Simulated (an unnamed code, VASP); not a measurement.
# HfO2 in two plane-wave programs

Wanted: the spread between two codes on one cell, functional and k mesh. The structure shown is the end of the unnamed-code relaxation below.

Main program and level: unnamed code; plane waves, with VASP 6.6.1 beside it; PBEsol.

### Step 1. Starting point

The structure is orthorhombic, space group Pbcm (No. 57). Conventional cell: a = 4.882 Å, b = 5.128 Å, c = 4.579 Å, α = 90.00°, β = 90.00°, γ = 90.00°. Hf has 8 O at 1.98 to 2.42 Å nearest. O has 4 Hf at 2.04 to 2.12 Å nearest. O has 4 Hf at 1.98 to 2.42 Å nearest. Farther neighbours and most contacts between anions are not listed.

### Step 2. The unnamed code: relaxation, PBEsol

The unnamed code runs on its PAW soft_1 files.

This run makes the geometry at which the two programs are then compared.

File input.yaml:

```yaml
crystal:
  lattice:
    - [5.0965845916, 0.0, -0.0127198884]
    - [0.0, 5.177416024, 0.0]
    - [-0.8680282785, 0.0, 5.1991063682]
  atoms:
    - { symbol: Hf, position: [0.2771526256, 0.0429660143, 0.208155275] }
    - { symbol: Hf, position: [0.7228473744, 0.5429660143, 0.291844725] }
    - { symbol: Hf, position: [0.7228473744, 0.9570339857, 0.791844725] }
    - { symbol: Hf, position: [0.2771526256, 0.4570339857, 0.708155275] }
    - { symbol: O, position: [0.4471511677, 0.7581874864, 0.4800201348] }
    - { symbol: O, position: [0.5528488323, 0.2581874864, 0.0199798652] }
    - { symbol: O, position: [0.5528488323, 0.2418125136, 0.5199798652] }
    - { symbol: O, position: [0.4471511677, 0.7418125136, 0.9800201348] }
    - { symbol: O, position: [0.0711833914, 0.3372533674, 0.340940524] }
    - { symbol: O, position: [0.9288166086, 0.8372533674, 0.159059476] }
    - { symbol: O, position: [0.9288166086, 0.6627466326, 0.659059476] }
    - { symbol: O, position: [0.0711833914, 0.1627466326, 0.840940524] }
kpoints:
  mp_grid: { grid: [6, 6, 6] }
scf:
  occupations: { method: fermi_dirac, width: 0.02 }
hamiltonian:
  xc: pbesol
  pseudopotentials: { kind: paw, paw: { folder: soft_1 }, xc_functional: pbe }
basis:
  ecutwfc: 600
output:
  forces: true
  stress: true
relax:
  f_tol: 0.005
  max_steps: 70
  cell: { stress_tol: 0.02, p_target: 30 }
```

On the command line:

```sh
$ dft run input.yaml --threads 4 --pin off --max-ram 10240MiB --backend cpu --events-out ev --progress --plain --runs-dir out
```

Numbers of over 12 decimals in the logs are rounded to 6 here.

The program printed:

```text
Engine: dft, aarch64-unknown-linux-gnu
Pseudopotentials: kind: paw
Pseudopotential: Hf, paw, valence charge 26, recommended cutoff 420 eV (normal), soft_1/Hf.paw
Pseudopotential: O, paw, valence charge 6, recommended cutoff 420 eV (normal), soft_1/O.paw
Functional definition: PBEsol
  exchange = pbesol_x
  correlation = pbesol_c
Crystal: 12 atoms, lattice volume = 137.132 Å³
Basis set: ecut = 600 eV, 4587 PW (Γ), exchange–correlation on 90×90×90 points (8 copies of the dense FFT grid, shifted against one another)
Bands: 92, of which v1, the nominal top of the filled ones, is band 76 counted from 1 (75 counted from 0)
Symmetry: 4 space group operations
Space group: P21/c (ITA 14), of the structure as read, at distance tolerance 5.2e-5 Å
k-points: 80 of 216
Non-local potential: Hf, projectors of the file, l = 0: 3, l = 1: 2, l = 2: 2, l = 3: 3
Non-local potential: O, projectors of the file, l = 0: 2, l = 1: 2, l = 2: 1
PAW form: soft (Blöchl's): semilocal exchange-correlation on the pseudo side does not see the compensation charge
PAW frozen core: Hf, regenerated for the run's functional, and the local potential with it (the file was generated under x = pbe(κ = 0.804, μ = 0.219515), c = pbe(β = 0.066725))
PAW frozen core: O, regenerated for the run's functional, and the local potential with it (the file was generated under x = pbe(κ = 0.804, μ = 0.219515), c = pbe(β = 0.066725))
PAW one-centre angular grid: Hf, 590 points (default); XC on 64 Gauss nodes
PAW one-centre angular grid: O, 110 points (default); XC on 64 Gauss nodes
Initial density: superposition of atomic densities (chi_scale 0.1, normalization cell, long waves kept (reshape's long-wave potential 0.02 eV rms))
Initial wavefunctions: pseudopotential atomic-orbital guess
Functional: x = pbesol(κ = 0.804, μ = 0.123457), c = pbesol(β = 0.046)
SCF iter   1: F=—  HF=-66907.315721 eV  |F-HF|=—  |Δ(HF+E_count)|=         —  Δρ=9.34e-2  dr2=9.75e0  ethr=3.10e-3  ⟨swp⟩=6.0  Hψ=22657  notcnv=0  defer=309
preconditioner: auto → Resta (q_TF=auto, 2.776 Å⁻¹)  ε∞=4.9  [insulator: Δε(μ)=2.963 eV  Ē_g=19.208 eV  σ=0.020 eV  W_gap=1.00  n_scr=48 (ndim 8)  ℏωp=38.1 eV  f_vac=0.007  D(μ)=0.00/eV (n_scr^D=0)  ε∞_Penn≈4.9]
SCF iter   2: F=—  HF=-66905.081679 eV  |F-HF|=—  |Δ(HF+E_count)|=    2.23e0  Δρ=4.19e-2  dr2=2.25e0  ethr=3.10e-3  ⟨swp⟩=3.0  Hψ=15041  notcnv=0  defer=807
SCF iter   3: F=—  HF=-66904.448561 eV  |F-HF|=—  |Δ(HF+E_count)|=   6.33e-1  Δρ=2.23e-2  dr2=6.87e-1  ethr=1.48e-3  ⟨swp⟩=2.0  Hψ=11467  notcnv=0  defer=807
SCF iter   4: F=—  HF=-66904.281574 eV  |F-HF|=—  |Δ(HF+E_count)|=   1.67e-1  Δρ=8.60e-3  dr2=6.96e-2  ethr=4.52e-4  ⟨swp⟩=3.0  Hψ=13536  notcnv=0  defer=807
SCF iter   5: F=—  HF=-66904.310224 eV  |F-HF|=—  |Δ(HF+E_count)|=   2.87e-2  Δρ=3.46e-3  dr2=2.17e-2  ethr=4.58e-5  ⟨swp⟩=2.0  Hψ=12012  notcnv=0  defer=811
SCF iter   6: F=—  HF=-66904.300879 eV  |F-HF|=—  |Δ(HF+E_count)|=   9.35e-3  Δρ=9.18e-4  dr2=1.14e-3  ethr=1.43e-5  ⟨swp⟩=2.0  Hψ=13124  notcnv=0  defer=811
SCF iter   7: F=—  HF=-66904.302448 eV  |F-HF|=—  |Δ(HF+E_count)|=   1.57e-3  Δρ=5.57e-4  dr2=3.50e-4  ethr=7.51e-7  ⟨swp⟩=2.0  Hψ=12962  notcnv=0  defer=811
SCF iter   8: F=—  HF=-66904.302489 eV  |F-HF|=—  |Δ(HF+E_count)|=   4.14e-5  Δρ=1.43e-4  dr2=2.58e-5  ethr=2.30e-7  ⟨swp⟩=2.0  Hψ=11349  notcnv=0  defer=811
SCF iter   9: F=—  HF=-66904.302397 eV  |F-HF|=—  |Δ(HF+E_count)|=   9.21e-5  Δρ=9.07e-5  dr2=8.33e-6  ethr=1.70e-8  ⟨swp⟩=2.0  Hψ=11948  notcnv=0  defer=811
SCF iter  10: F=—  HF=-66904.302396 eV  |F-HF|=—  |Δ(HF+E_count)|=   7.52e-7  Δρ=1.44e-5  dr2=2.61e-7  ethr=5.48e-9  ⟨swp⟩=2.0  Hψ=11300  notcnv=0  defer=811
SCF iter  11: F=-66904.302397 eV  HF=-66904.302397 eV  |F-HF|=1.11e-8  |Δ(HF+E_count)|=   1.69e-7  Δρ=3.99e-6  dr2=2.23e-8  ethr=6.58e-11  ⟨swp⟩=4.0  Hψ=25838  notcnv=0
SCF 1 converged in 11 iterations: F = -66904.302397 eV  dr2 = 2.23e-8
  greatest PAW one-centre occupation: 0.999 electrons in one spin orbital (limit 2), on the Hf atom at site 3 (counted from 0), in its partial waves of l = 0
relax step   1: F+E_penalty+E_count = -66904.30239654 eV  Δ(F+E_penalty+E_count) = +0.000e0 eV  max|allowed force component| = 1.886e-3 eV/Å  Δτ_max = 0.0000 Å  P = +0.001 GPa  Ω = 137.132 Å³  (11 SCF iters, dr2 threshold 1.00e-7 eV, accepted)
[...]
relax step  15: F+E_penalty+E_count = -66902.20708284 eV  Δ(F+E_penalty+E_count) = -3.424e-3 eV  max|allowed force component| = 4.286e-3 eV/Å  Δτ_max = 0.0009 Å  P = +29.961 GPa  Ω = 114.653 Å³  energy of the carried Pulay correction = +3.339e-3 eV  (6 SCF iters, dr2 threshold 1.89e-9 eV, rejected (line search))
[...]
relax step  16: F+E_penalty+E_count = -66902.20465250 eV  Δ(F+E_penalty+E_count) = -9.939e-4 eV  max|allowed force component| = 1.145e-4 eV/Å  Δτ_max = 0.0002 Å  P = +30.000 GPa  Ω = 114.640 Å³  energy of the carried Pulay correction = +3.341e-3 eV  (9 SCF iters, accepted)
[...]
relax step  17: F+E_penalty+E_count = -66902.20187688 eV  Δ(F+E_penalty+E_count) = +2.776e-3 eV  max|allowed force component| = 2.331e-4 eV/Å  Δτ_max = 0.0000 Å  P = +30.009 GPa  Ω = 114.640 Å³  stress off target by 9.54e-3 GPa  SCF on the basis re-selected at this cell (its energy is not comparable with the rows above)  (7 SCF iters)
basis re-selected at this cell: Δ(F+E_penalty+E_count) = +2.776e-3 eV, ΔP = +0.009 GPa vs the last step (what re-selecting the basis moved, of the pressure what is left beyond the Pulay correction that the steps carried, after the strain that the cell walked since its last selection, with what the two solves' SCF thresholds leave and, on support functions, any second-order correction that the steps lacked; it is no measure of the basis error at this ecutwfc). The dense FFT grid was sized anew with the basis: this SCF ran on 40×45×40 points, the steps before it on 45×45×45, so part of this shift can come from that change (see relax.cell in the input reference). [rest of the remark cut]
SCF converged after 7 iterations
Free energy (F): -66902.201877 eV
Harris-Foulkes:  -66902.201877 eV  (|F-HF|=1.46e-11)
Internal energy: -66902.201877 eV  (E = F + TS)
E sigma→0 (E₀):  -66902.201877 eV
Fermi energy:    19.032844 eV
--- Per-component energies (eV) ---
  E_band       = 410.377385
  E_kinetic    = 3009.097725
  E_local      = -26300.675502  (includes V_loc(G=0)·N_el)
  E_nonlocal   = 714.842912
  E_hartree    = 12691.011367
  E_xc         = -1634.763717
  E_vxc        = -1759.068644  (∫ρ·V_xc dr)
  E_paw        = -31585.220191  (= ΣΔE_a)
  E_vpaw       = -635.843499  (= ΣTr[D̂ρ^β])
  E_aug_tail   = 0.001619  (compensation charges beyond the density's cutoff)
  E_ewald      = -23801.782617
  E_core_change = 5.286528  (= ΣΔE_core)
  E_smearing   = -0.000000  (= −TS)
  E_closure    = 0.000000  (closes the sum)
  Σ components = -66902.201877   (vs F -66902.201877, Δ=0.00e0)
--- Forces (eV/Å), atoms counted from 1 ---
  atom   1  Hf    -0.00023310    -0.00012504     0.00002460
  atom   2  Hf     0.00023310    -0.00012504    -0.00002460
  atom   3  Hf     0.00023310     0.00012504    -0.00002460
  atom   4  Hf    -0.00023310     0.00012504     0.00002460
  atom   5  O     -0.00007281     0.00003019    -0.00007814
  atom   6  O      0.00007281     0.00003019     0.00007814
  atom   7  O      0.00007281    -0.00003019     0.00007814
  atom   8  O     -0.00007281    -0.00003019    -0.00007814
  atom   9  O     -0.00003141     0.00004046     0.00015139
  atom  10  O      0.00003141     0.00004046    -0.00015139
  atom  11  O      0.00003141    -0.00004046    -0.00015139
  atom  12  O     -0.00003141    -0.00004046     0.00015139
  max |Σ_I F_I| component: 0.00e0 eV/Å
--- Stress (GPa, compression-positive) ---
       30.008927       0.000000      -0.000508
        0.000000      30.007588       0.000000
       -0.000508       0.000000      30.009119
  P = ⅓ Tr σ = 30.0085 GPa (300.085 kbar)
--- Relaxed structure (16 steps of the walk, 13 accepted, 1 SCFs on fresh bases) ---
  F+E_penalty+E_count = -66902.20187688 eV   max|allowed force component| = 2.331e-4 eV/Å   (the final SCF, on the basis selected at the relaxed cell)
  cell:  # Å, volume = 114.6405 Å³
    - [4.864353, 9.556499302934738e-17, 0.417667]
    - [9.67696923589606e-17, 5.127655, -1.245925422616579e-16]
    - [-0.391020, -1.4133859554264327e-16, 4.562574]
  atoms:
    - { symbol: Hf, position: [0.267313, 0.032314, 0.250055] }
    - { symbol: Hf, position: [0.732687, 0.532314, 0.249945] }
    - { symbol: Hf, position: [0.732687, 0.967686, 0.749945] }
    - { symbol: Hf, position: [0.267313, 0.467686, 0.750055] }
    - { symbol: O, position: [0.447419, 0.749977, 0.500009] }
    - { symbol: O, position: [0.552581, 0.249977, -8.570827074470821e-6] }
    - { symbol: O, position: [0.552581, 0.250023, 0.499991] }
    - { symbol: O, position: [0.447419, 0.750023, 1.000009] }
    - { symbol: O, position: [0.117125, 0.407861, 0.249940] }
    - { symbol: O, position: [0.882875, 0.907861, 0.250060] }
    - { symbol: O, position: [0.882875, 0.592139, 0.750060] }
    - { symbol: O, position: [0.117125, 0.092139, 0.749940] }
```

Together with a second run for the bands (not shown), it took 9.9 min on 4 threads of Arm Neoverse V1, shared host.

(Part 1 of 2 ends here.)

[Lines on the potential files, build, host, timing and source positions are cut from VASP's logs without a mark.]

[Logs are printed without paths, hosts, clocks, repeated set-up lines and the standing remarks that a program may print on its own settings, such as how far it seeks lower states.]

[Hosts, paths, dates, database ids (printed as entryN), source tags and the programs' standing remarks are cut or masked in the printed files.]

[VASP runs that did not converge can be left out without a line of their own.]
